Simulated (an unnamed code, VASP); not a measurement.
**GaP: VASP beside the unnamed code**

Aim: how closely do two programs agree when they are given the same cell, functional and k mesh? The cell is taken from a series of runs on this material, whose earlier steps may have relaxed, scaled, displaced or heated it; both programs get it as it stands.

Calculated with the unnamed code; plane waves, with VASP 6.6.1 beside it; HSE06.

### Step 1. Set-up

Symmetry: F-43m, No. 216, cubic system. The conventional cell has a = 5.451 Å, b = 5.451 Å, c = 5.451 Å, α = 90.00°, β = 90.00°, γ = 90.00°. Nearest to Ga lie 4 P at 2.36 Å. Nearest to P lie 4 Ga at 2.36 Å. Farther neighbours are not listed.

### Step 2. The unnamed code: single point, HSE06

The unnamed code runs on its PAW soft_1 files.

With cell and atoms fixed, the geometry can't cause a difference; cores, projectors, grids and the points listed under the comparison can.

Contents of input.yaml:

```yaml
crystal:
  lattice:
    - [-5.4505, 5.4505, -5.4505]
    - [5.4505, 5.4505, 5.4505]
    - [5.4505, -5.4505, -5.4505]
  atoms:
    - { symbol: Ga, position: [0.0, 0.0, 0.0] }
    - { symbol: Ga, position: [0.25, 0.5, 0.25] }
    - { symbol: Ga, position: [0.5, 0.0, 0.5] }
    - { symbol: Ga, position: [0.75, 0.5, 0.75] }
    - { symbol: Ga, position: [0.75, 0.25, 0.0] }
    - { symbol: Ga, position: [0.0, 0.75, 0.25] }
    - { symbol: Ga, position: [0.25, 0.25, 0.5] }
    - { symbol: Ga, position: [0.5, 0.75, 0.75] }
    - { symbol: Ga, position: [0.5, 0.5, 0.0] }
    - { symbol: Ga, position: [0.75, 0.0, 0.25] }
    - { symbol: Ga, position: [0.0, 0.5, 0.5] }
    - { symbol: Ga, position: [0.25, 0.0, 0.75] }
    - { symbol: Ga, position: [0.25, 0.75, 0.0] }
    - { symbol: Ga, position: [0.5, 0.25, 0.25] }
    - { symbol: Ga, position: [0.75, 0.75, 0.5] }
    - { symbol: Ga, position: [0.0, 0.25, 0.75] }
    - { symbol: P, position: [0.0, 0.25, 0.0] }
    - { symbol: P, position: [0.25, 0.75, 0.25] }
    - { symbol: P, position: [0.5, 0.25, 0.5] }
    - { symbol: P, position: [0.75, 0.75, 0.75] }
    - { symbol: P, position: [0.75, 0.5, 0.0] }
    - { symbol: P, position: [0.0, 0.0, 0.25] }
    - { symbol: P, position: [0.25, 0.5, 0.5] }
    - { symbol: P, position: [0.5, 0.0, 0.75] }
    - { symbol: P, position: [0.5, 0.75, 0.0] }
    - { symbol: P, position: [0.75, 0.25, 0.25] }
    - { symbol: P, position: [0.0, 0.75, 0.5] }
    - { symbol: P, position: [0.25, 0.25, 0.75] }
    - { symbol: P, position: [0.25, 0.0, 0.0] }
    - { symbol: P, position: [0.5, 0.5, 0.25] }
    - { symbol: P, position: [0.75, 0.0, 0.5] }
    - { symbol: P, position: [0.0, 0.5, 0.75] }
kpoints:
  mp_grid: { grid: [2, 2, 2] }
hamiltonian:
  xc: hse06
  pseudopotentials: { kind: paw, paw: { folder: soft_1 } }
scf:
  occupations: { method: fixed }
  n_extra_bands: 7
output:
  eigenvalues: true
```

The run is started by

```bash
> dft run input.yaml --threads 4 --pin off --max-ram 17510MiB --backend cpu --events-out ev --progress --plain --runs-dir out
```

Numbers of over 12 decimals in the logs are rounded to 6 here.

What it wrote:

```text
scf.n_extra_bands = 7 over 144 filled bands (N_el = 288.0): the run solves 151 bands
Engine: dft, aarch64-unknown-linux-gnu
Pseudopotentials: kind: paw
Pseudopotential: Ga, paw, valence charge 13, recommended cutoff 420 eV (normal), soft_1/Ga.paw
Pseudopotential: P, paw, valence charge 5, recommended cutoff 420 eV (normal), soft_1/P.paw
Functional definition: HSE06
  parameter a = 0.25
  parameter omega = 0.11/bohr
  exchange = pbe_x - a*pbe_x_sr(omega) + a*exact_x_sr(omega)
  correlation = pbe_c
davidson cushion auto → on  (no smearing: the cushion is to keep the highest requested band from converging to the state above it; pin scf.eigensolver.cushion to override)
Crystal: 32 atoms, lattice volume = 647.693 Å³
Basis set: ecut = 420 eV, 12623 PW (Γ)
Bands: 151, of which v1, the nominal top of the filled ones, is band 144 counted from 1 (143 counted from 0)
Symmetry: 384 space group operations
Space group: F-43m (ITA 216), of the structure as read, at distance tolerance 8.7e-5 Å
k-points: 3 of 8
Non-local potential: Ga, projectors of the file, l = 0: 2, l = 1: 2, l = 2: 3, l = 3: 1
Non-local potential: P, projectors of the file, l = 0: 2, l = 1: 2, l = 2: 1
PAW form: soft (Blöchl's): semilocal exchange-correlation on the pseudo side does not see the compensation charge
PAW frozen core: Ga, regenerated for the run's functional, and the local potential with it (the file was generated under x = pbe(κ = 0.804, μ = 0.219515), c = pbe(β = 0.066725))
PAW frozen core: P, regenerated for the run's functional, and the local potential with it (the file was generated under x = pbe(κ = 0.804, μ = 0.219515), c = pbe(β = 0.066725))
PAW one-centre angular grid: Ga, 590 points (default); XC on 64 Gauss nodes
PAW one-centre angular grid: P, 110 points (default); XC on 64 Gauss nodes
Initial density: superposition of atomic densities (chi_scale 0.1, normalization cell, long waves kept (reshape's long-wave potential 0.00 eV rms))
Initial wavefunctions: pseudopotential atomic-orbital guess
Functional: x = pbe(κ = 0.804, μ = 0.219515), c = pbe(β = 0.066725), warm-up for x = pbe(κ = 0.804, μ = 0.219515) + 0.25 (exact − pbe) at short range (hse, ω = 0.207870 Å⁻¹), c = pbe(β = 0.066725); HSE06 as pw.x's `hse` composes it (authors' and Libxc's form: `xc: wpbeh`)
SCF iter   1: F=—  HF=-72634.052740 eV  |F-HF|=—  |Δ(HF+E_count)|=         —  Δρ=4.40e-2  dr2=1.05e1  ethr=1.00e-1  ⟨swp⟩=4.3  Hψ=1403  notcnv=0
preconditioner: auto → none  [insulator: Δε(μ)=1.928 eV  Ē_g=12.679 eV  n_scr=140 (ndim 8)  ℏωp=24.8 eV  f_vac=0.000]
SCF iter   2: F=—  HF=-72632.917699 eV  |F-HF|=—  |Δ(HF+E_count)|=    1.14e0  Δρ=2.34e-2  dr2=1.92e0  ethr=3.64e-3  ⟨swp⟩=5.7  Hψ=1238  notcnv=0
SCF iter   3: F=—  HF=-72632.884152 eV  |F-HF|=—  |Δ(HF+E_count)|=   3.35e-2  Δρ=6.58e-3  dr2=2.36e-1  ethr=6.66e-4  ⟨swp⟩=3.7  Hψ=1362  notcnv=0  defer=1
iter 4 solved again at ethr=5.52e-6 eV; its pass at ethr=8.21e-5 eV (dr2=1.59e-2 eV) is discarded
SCF iter   4: F=—  HF=-72632.800446 eV  |F-HF|=—  |Δ(HF+E_count)|=   8.37e-2  Δρ=2.59e-3  dr2=1.57e-2  ethr=5.52e-6  ⟨swp⟩=3.3  Hψ=2690  notcnv=0
SCF iter   5: F=—  HF=-72632.796209 eV  |F-HF|=—  |Δ(HF+E_count)|=   4.24e-3  Δρ=4.98e-4  dr2=8.10e-4  ethr=5.46e-6  ⟨swp⟩=3.0  Hψ=1239  notcnv=0
SCF iter   6: F=-72632.796361 eV  HF=-72632.796386 eV  |F-HF|=2.56e-5  |Δ(HF+E_count)|=   1.77e-4  Δρ=7.40e-5  dr2=3.65e-5  ethr=2.81e-7  ⟨swp⟩=4.3  Hψ=1239  notcnv=0
SCF 1 stopped early in 6 iterations: F = -72632.796361 eV  dr2 = 3.65e-5
  greatest PAW one-centre occupation: 0.994 electrons in one spin orbital (limit 2), on the Ga atom at site 15 (counted from 0), in its partial waves of l = 2
Initial density: handed on by an earlier stage of this run
Initial wavefunctions: those handed on with the density
Functional: x = pbe(κ = 0.804, μ = 0.219515) + 0.25 (exact − pbe) at short range (hse, ω = 0.207870 Å⁻¹), c = pbe(β = 0.066725); HSE06 as pw.x's `hse` composes it (authors' and Libxc's form: `xc: wpbeh`)
Exchange kernel: α = 0.2500, screened, ω = 0.2079 Å⁻¹, Wigner–Seitz truncation, v(0) = 1042.9064 eV·Å³, q-mesh 2×2×2, nearest image of the exchange supercell L = 18.88 Å, pair-density grid 36×36×36, without the augmentation charges, whose exchange is taken in its separable form by FFT convolution over the k-point mesh (sized by the pseudopotential files, 54×54×54 at the most), smooth part of the exact exchange by density-matrix convolution
Frozen-core exchange: fock
SCF iter   1: F=—  HF=-72649.901596 eV  |F-HF|=—  |Δ(HF+E_count)|=         —  Δρ=1.41e-2  dr2=5.27e-1  ethr=1.27e-7  ⟨swp⟩=9.3  Hψ=3637  notcnv=0
preconditioner: auto → none  [insulator: Δε(μ)=2.263 eV  Ē_g=15.332 eV  n_scr=140 (ndim 8)  ℏωp=24.8 eV  f_vac=0.008]
SCF iter   2: F=—  HF=-72649.663878 eV  |F-HF|=—  |Δ(HF+E_count)|=   2.38e-1  Δρ=2.23e-3  dr2=4.32e-2  ethr=1.27e-7  ⟨swp⟩=6.3  Hψ=2490  notcnv=0
SCF iter   3: F=—  HF=-72649.807692 eV  |F-HF|=—  |Δ(HF+E_count)|=   1.44e-1  Δρ=2.61e-3  dr2=1.98e-2  ethr=1.27e-7  ⟨swp⟩=7.0  Hψ=2408  notcnv=0
SCF iter   4: F=—  HF=-72649.803901 eV  |F-HF|=—  |Δ(HF+E_count)|=   3.79e-3  Δρ=6.42e-4  dr2=1.86e-3  ethr=1.27e-7  ⟨swp⟩=4.0  Hψ=1893  notcnv=0
SCF iter   5: F=—  HF=-72649.808791 eV  |F-HF|=—  |Δ(HF+E_count)|=   4.89e-3  Δρ=2.97e-4  dr2=3.64e-4  ethr=1.27e-7  ⟨swp⟩=4.7  Hψ=1766  notcnv=0
SCF iter   6: F=-72649.808655 eV  HF=-72649.808659 eV  |F-HF|=3.78e-6  |Δ(HF+E_count)|=   1.32e-4  Δρ=2.10e-5  dr2=6.14e-5  ethr=1.07e-7  ⟨swp⟩=3.0  Hψ=1341  notcnv=0
SCF 2 stopped early in 6 iterations: F = -72649.808655 eV  dr2 = 6.14e-5
hybrid outer 1: dexx = +1.735e-1 eV, tail = 6.91e-4 eV
Exchange kernel: α = 0.2500, screened, ω = 0.2079 Å⁻¹, Wigner–Seitz truncation, v(0) = 1042.9064 eV·Å³, q-mesh 2×2×2, nearest image of the exchange supercell L = 18.88 Å, pair-density grid 36×36×36, without the augmentation charges, whose exchange is taken in its separable form by FFT convolution over the k-point mesh (sized by the pseudopotential files, 54×54×54 at the most), smooth part of the exact exchange by density-matrix convolution
Frozen-core exchange: fock
SCF iter   1: F=—  HF=-72649.805239 eV  |F-HF|=—  |Δ(HF+E_count)|=         —  Δρ=6.65e-5  dr2=3.42e-5  ethr=1.20e-6  ⟨swp⟩=3.3  Hψ=1118  notcnv=0
preconditioner: auto → none  [insulator: Δε(μ)=2.289 eV  Ē_g=15.143 eV  n_scr=140 (ndim 8)  ℏωp=24.8 eV  f_vac=0.010]
iter 2 solved again at ethr=5.45e-10 eV; its pass at ethr=9.08e-9 eV (dr2=1.57e-6 eV) is discarded
SCF iter   2: F=—  HF=-72649.805246 eV  |F-HF|=—  |Δ(HF+E_count)|=   6.33e-6  Δρ=1.77e-5  dr2=6.15e-6  ethr=5.45e-10  ⟨swp⟩=2.7  Hψ=2749  notcnv=0
SCF iter   3: F=—  HF=-72649.805281 eV  |F-HF|=—  |Δ(HF+E_count)|=   3.54e-5  Δρ=1.70e-5  dr2=2.52e-6  ethr=5.45e-10  ⟨swp⟩=6.3  Hψ=1891  notcnv=0  defer=4
SCF iter   4: F=—  HF=-72649.805278 eV  |F-HF|=—  |Δ(HF+E_count)|=   3.26e-6  Δρ=1.63e-6  dr2=1.82e-7  ethr=5.45e-10  ⟨swp⟩=4.0  Hψ=1711  notcnv=0
SCF iter   5: F=—  HF=-72649.805279 eV  |F-HF|=—  |Δ(HF+E_count)|=   1.43e-6  Δρ=3.19e-6  dr2=1.07e-7  ethr=3.82e-12  ⟨swp⟩=6.7  Hψ=2082  notcnv=0  defer=8
SCF iter   6: F=-72649.805279 eV  HF=-72649.805279 eV  |F-HF|=3.70e-8  |Δ(HF+E_count)|=   2.58e-8  Δρ=1.45e-6  dr2=2.10e-8  ethr=3.82e-12  ⟨swp⟩=4.3  Hψ=1609  notcnv=0
SCF 3 converged in 6 iterations: F = -72649.805279 eV  dr2 = 2.10e-8
hybrid outer 2: dexx = +3.906e-5 eV, tail = 7.57e-7 eV, Δε = 2.63e-3 eV (about 9.16e-5 eV left of the loop's levels)
hybrid SCF converged: 2 outer / 12 inner (+6 warm-up), last move |dexx| = 3.91e-5 eV, tail = 7.57e-7 eV
Stability not checked: this state was not tested for a lower state beside it, because the functional holds exact exchange (a hybrid, or Hartree-Fock), whose exchange loop this test does not read (fock_operator; see scf.lower_state_search)
Free energy (F): -72649.805275 eV
Frozen-core exchange: fock
Harris-Foulkes:  -72649.805275 eV  (|F-HF|=3.70e-8)
Internal energy: -72649.805275 eV  (E = F + TS)
E sigma→0 (E₀):  -72649.805275 eV
Fermi energy:    6.633355 eV
--- Per-component energies (eV) ---
  E_band       = -1532.943752
  E_kinetic    = 2878.326142
  E_local      = -26856.632755  (includes V_loc(G=0)·N_el)
  E_nonlocal   = -957.917218
  E_hartree    = 16328.808500
  E_xc         = -1760.207418
  E_vxc        = -1511.644670  (∫ρ·V_xc dr)
  E_exx        = -900.387725  (= α·E_x^exact, valence–valence)
  E_paw        = -40380.057850  (= ΣΔE_a)
  E_vpaw       = -5941.886041  (= ΣTr[D̂ρ^β])
  E_aug_tail   = -0.003428  (compensation charges beyond the density's cutoff)
  E_ewald      = -21002.319101
  E_core_change = 0.585578  (= ΣΔE_core)
  E_smearing   = -0.000000  (= −TS)
  E_closure    = -0.000000  (closes the sum)
  Σ components = -72649.805275   (vs F -72649.805275, Δ=-1.46e-11)
--- Band table (eV) ---
  k-point 0: bands = [... 140 lower, 5.3359, 6.6334, 6.6334, 6.6334, 8.9228, 8.9228, 8.9228, 9.1981, ... 3 higher]
  k-point 1: bands = [... 140 lower, 5.2110, 5.2110, 6.3447, 6.3447, 9.5480, 9.5480, 10.2052, 10.2052, ... 3 higher]
  k-point 2: bands = [... 140 lower, 5.4221, 5.4221, 5.4221, 5.4221, 9.1409, 9.1409, 9.1409, 9.1409, ... 3 higher]
```

Elapsed: 2.8 min, on 4 threads of Arm Neoverse V1, shared host; peak memory 6.2 GiB.

### Step 3. VASP: single point, HSE06

The same cell, functional and mesh now go to VASP, with its own data sets.

Lines of VASP's logs that name or quote its potential files are left out.

The run reads the wave functions of an earlier VASP run, which isn't shown here.

Contents of INCAR:

```
SYSTEM = GaP
PREC = Accurate
ENCUT = 400
EDIFF = 1E-06
NELM = 100
ISMEAR = 0
SIGMA = 0.01
LREAL = Auto
ALGO = Normal
LHFCALC = .TRUE.
AEXX = 0.25
GGA = PE
HFSCREEN = 0.208
LASPH = .TRUE.
NBANDS = 167
PRECFOCK = Fast
LORBIT = 11
LWAVE = .FALSE.
LCHARG = .FALSE.
ISIF = 2
```

Contents of POSCAR:

```
GaP
1.0
   -5.4505000000      5.4505000000     -5.4505000000
    5.4505000000      5.4505000000      5.4505000000
    5.4505000000     -5.4505000000     -5.4505000000
Ga P
16 16
Direct
    0.0000000000      0.0000000000      0.0000000000
    0.2500000000      0.5000000000      0.2500000000
    0.5000000000      0.0000000000      0.5000000000
    0.7500000000      0.5000000000      0.7500000000
    0.7500000000      0.2500000000      0.0000000000
    0.0000000000      0.7500000000      0.2500000000
    0.2500000000      0.2500000000      0.5000000000
    0.5000000000      0.7500000000      0.7500000000
    0.5000000000      0.5000000000      0.0000000000
    0.7500000000      0.0000000000      0.2500000000
    0.0000000000      0.5000000000      0.5000000000
    0.2500000000      0.0000000000      0.7500000000
    0.2500000000      0.7500000000      0.0000000000
    0.5000000000      0.2500000000      0.2500000000
    0.7500000000      0.7500000000      0.5000000000
    0.0000000000      0.2500000000      0.7500000000
    0.0000000000      0.2500000000      0.0000000000
    0.2500000000      0.7500000000      0.2500000000
    0.5000000000      0.2500000000      0.5000000000
    0.7500000000      0.7500000000      0.7500000000
    0.7500000000      0.5000000000      0.0000000000
    0.0000000000      0.0000000000      0.2500000000
    0.2500000000      0.5000000000      0.5000000000
    0.5000000000      0.0000000000      0.7500000000
    0.5000000000      0.7500000000      0.0000000000
    0.7500000000      0.2500000000      0.2500000000
    0.0000000000      0.7500000000      0.5000000000
    0.2500000000      0.2500000000      0.7500000000
    0.2500000000      0.0000000000      0.0000000000
    0.5000000000      0.5000000000      0.2500000000
    0.7500000000      0.0000000000      0.5000000000
    0.0000000000      0.5000000000      0.7500000000
```

Contents of KPOINTS:

```
Automatic mesh
0
Gamma
2 2 2
0 0 0
```

Potentials, in the order of the species: Ga_d and P (PBE family, release 64).

The run is started by

```bash
> export OMP_NUM_THREADS=3
> mpirun -np 1 vasp_std
```

What it wrote:

```text
[banner, memory and clock lines left out]
running    1 mpi-ranks, on    1 nodes
[...]
Offloading initialized ...    1 GPUs detected
[...]
LDA part: xc-table for (Slater+PW92), standard interpolation
 found WAVECAR, reading the header
 POSCAR, INCAR and KPOINTS ok, starting setup
[...]
reading WAVECAR
 the WAVECAR file was read successfully
 initial charge from wavefunction
 entering main loop
       N       E                     dE             d eps       ncg     rms          rms(c)
DAV:   1    -0.172618063951E+03   -0.17262E+03   -0.10056E+01  1356   0.238E+01    0.327E+00
DAV:   2    -0.172627427972E+03   -0.93640E-02   -0.17805E+00  1180   0.640E+00    0.349E+00
DAV:   3    -0.172631661209E+03   -0.42332E-02   -0.34799E-01  1348   0.226E+00    0.375E+00
DAV:   4    -0.172629475447E+03    0.21858E-02   -0.24784E-02  1276   0.604E-01    0.226E+00
[...]
DAV:  11    -0.172626643552E+03    0.48475E-05   -0.22695E-06   748   0.112E-02    0.419E-02
DAV:  12    -0.172626641409E+03    0.21436E-05   -0.11844E-06   604   0.832E-03    0.228E-02
DAV:  13    -0.172626640442E+03    0.96652E-06   -0.92806E-07   612   0.614E-03
   1 F= -.17262664E+03 E0= -.17262664E+03  d E =-.193325E-22
```

OUTCAR, selected parts (step 3):

```text
  Total        1.0281367      1.0281367      1.0281367      0.0000000     -0.0000000      0.0000000
  in kB        2.5432698      2.5432698      2.5432698      0.0000000     -0.0000000      0.0000000
  external PRESSURE =       2.5432698 kB  Pullay stress =       0.0000000 kB

 POSITION                                       TOTAL-FORCE (eV/Angst)
 -----------------------------------------------------------------------------------
      0.00000      0.00000      0.00000         0.000000      0.000000      0.000000
      2.72525      2.72525      0.00000         0.000000      0.000000      0.000000
      0.00000      0.00000     -5.45050         0.000000     -0.000000     -0.000000
      2.72525      2.72525     -5.45050         0.000000      0.000000     -0.000000
     -2.72525      5.45050     -2.72525         0.000000      0.000000     -0.000000
      5.45050      2.72525      2.72525         0.000000     -0.000000     -0.000000
      2.72525      0.00000     -2.72525        -0.000000      0.000000     -0.000000
      5.45050      2.72525     -2.72525         0.000000      0.000000      0.000000
      0.00000      5.45050      0.00000         0.000000     -0.000000     -0.000000
     -2.72525      2.72525     -5.45050        -0.000000      0.000000     -0.000000
      5.45050      0.00000      0.00000        -0.000000      0.000000      0.000000
      2.72525     -2.72525     -5.45050         0.000000      0.000000     -0.000000
      2.72525      5.45050      2.72525        -0.000000      0.000000     -0.000000
      0.00000      2.72525     -2.72525         0.000000      0.000000     -0.000000
[...]
-----------------------------------------------------------------------------------
    total drift:                                0.002074      0.001329     -0.000456

  FREE ENERGIE OF THE ION-ELECTRON SYSTEM (eV)
  ---------------------------------------------------
  free  energy   TOTEN  =      -172.6266404421 eV

  energy  without entropy=     -172.6266404421  energy(sigma->0) =     -172.62664044

[... 3 further parts left out ...]
[key lines of the parts left out:]
E-fermi :   4.2799
```

The run ends at a pressure of 0.25 GPa.

### Step 4. Differences

Known differences besides the potentials themselves: exact exchange at q = 0 is treated differently, which shows on coarse meshes; VASP keeps PBE cores, the unnamed code makes them for the functional; fixed occupations in the unnamed code, narrow Gaussian smearing in VASP; the cutoff is 420 eV in the unnamed code and 400 eV in VASP (PREC = Accurate, projectors in real space); VASP takes a coarser grid for exact exchange (PRECFOCK = Fast). Total energies have different zeros and are not compared.

The two programs side by side:

| quantity | unnamed code | VASP | difference |
| --- | --- | --- | --- |
| gap on the k mesh (eV) | 2.289 | 2.292 | -0.003 |

A gap on the mesh is an upper bound, since the band edges may lie between its points.

### Step 5. Results

```json
{"difference in gap on the k mesh (single point, HSE06)": "-0.0028 eV"}
```

In words: The difference in gap on the k mesh is -0.0028 eV (single point, HSE06), within the 0.08 eV picked in this series as the mark of a large difference. Such differences can come from data sets, numerical settings and the points named under the comparisons, not from the functional's error against experiment.

[Lines on the potential files, build, host, timing and source positions are cut from VASP's logs without a mark.]

[Logs are printed without paths, hosts, clocks, repeated set-up lines and the standing remarks that a program may print on its own settings, such as how far it seeks lower states.]

[Hosts, paths, dates, database ids (printed as entryN), source tags and the programs' standing remarks are cut or masked in the printed files.]

[VASP runs that did not converge can be left out without a line of their own.]
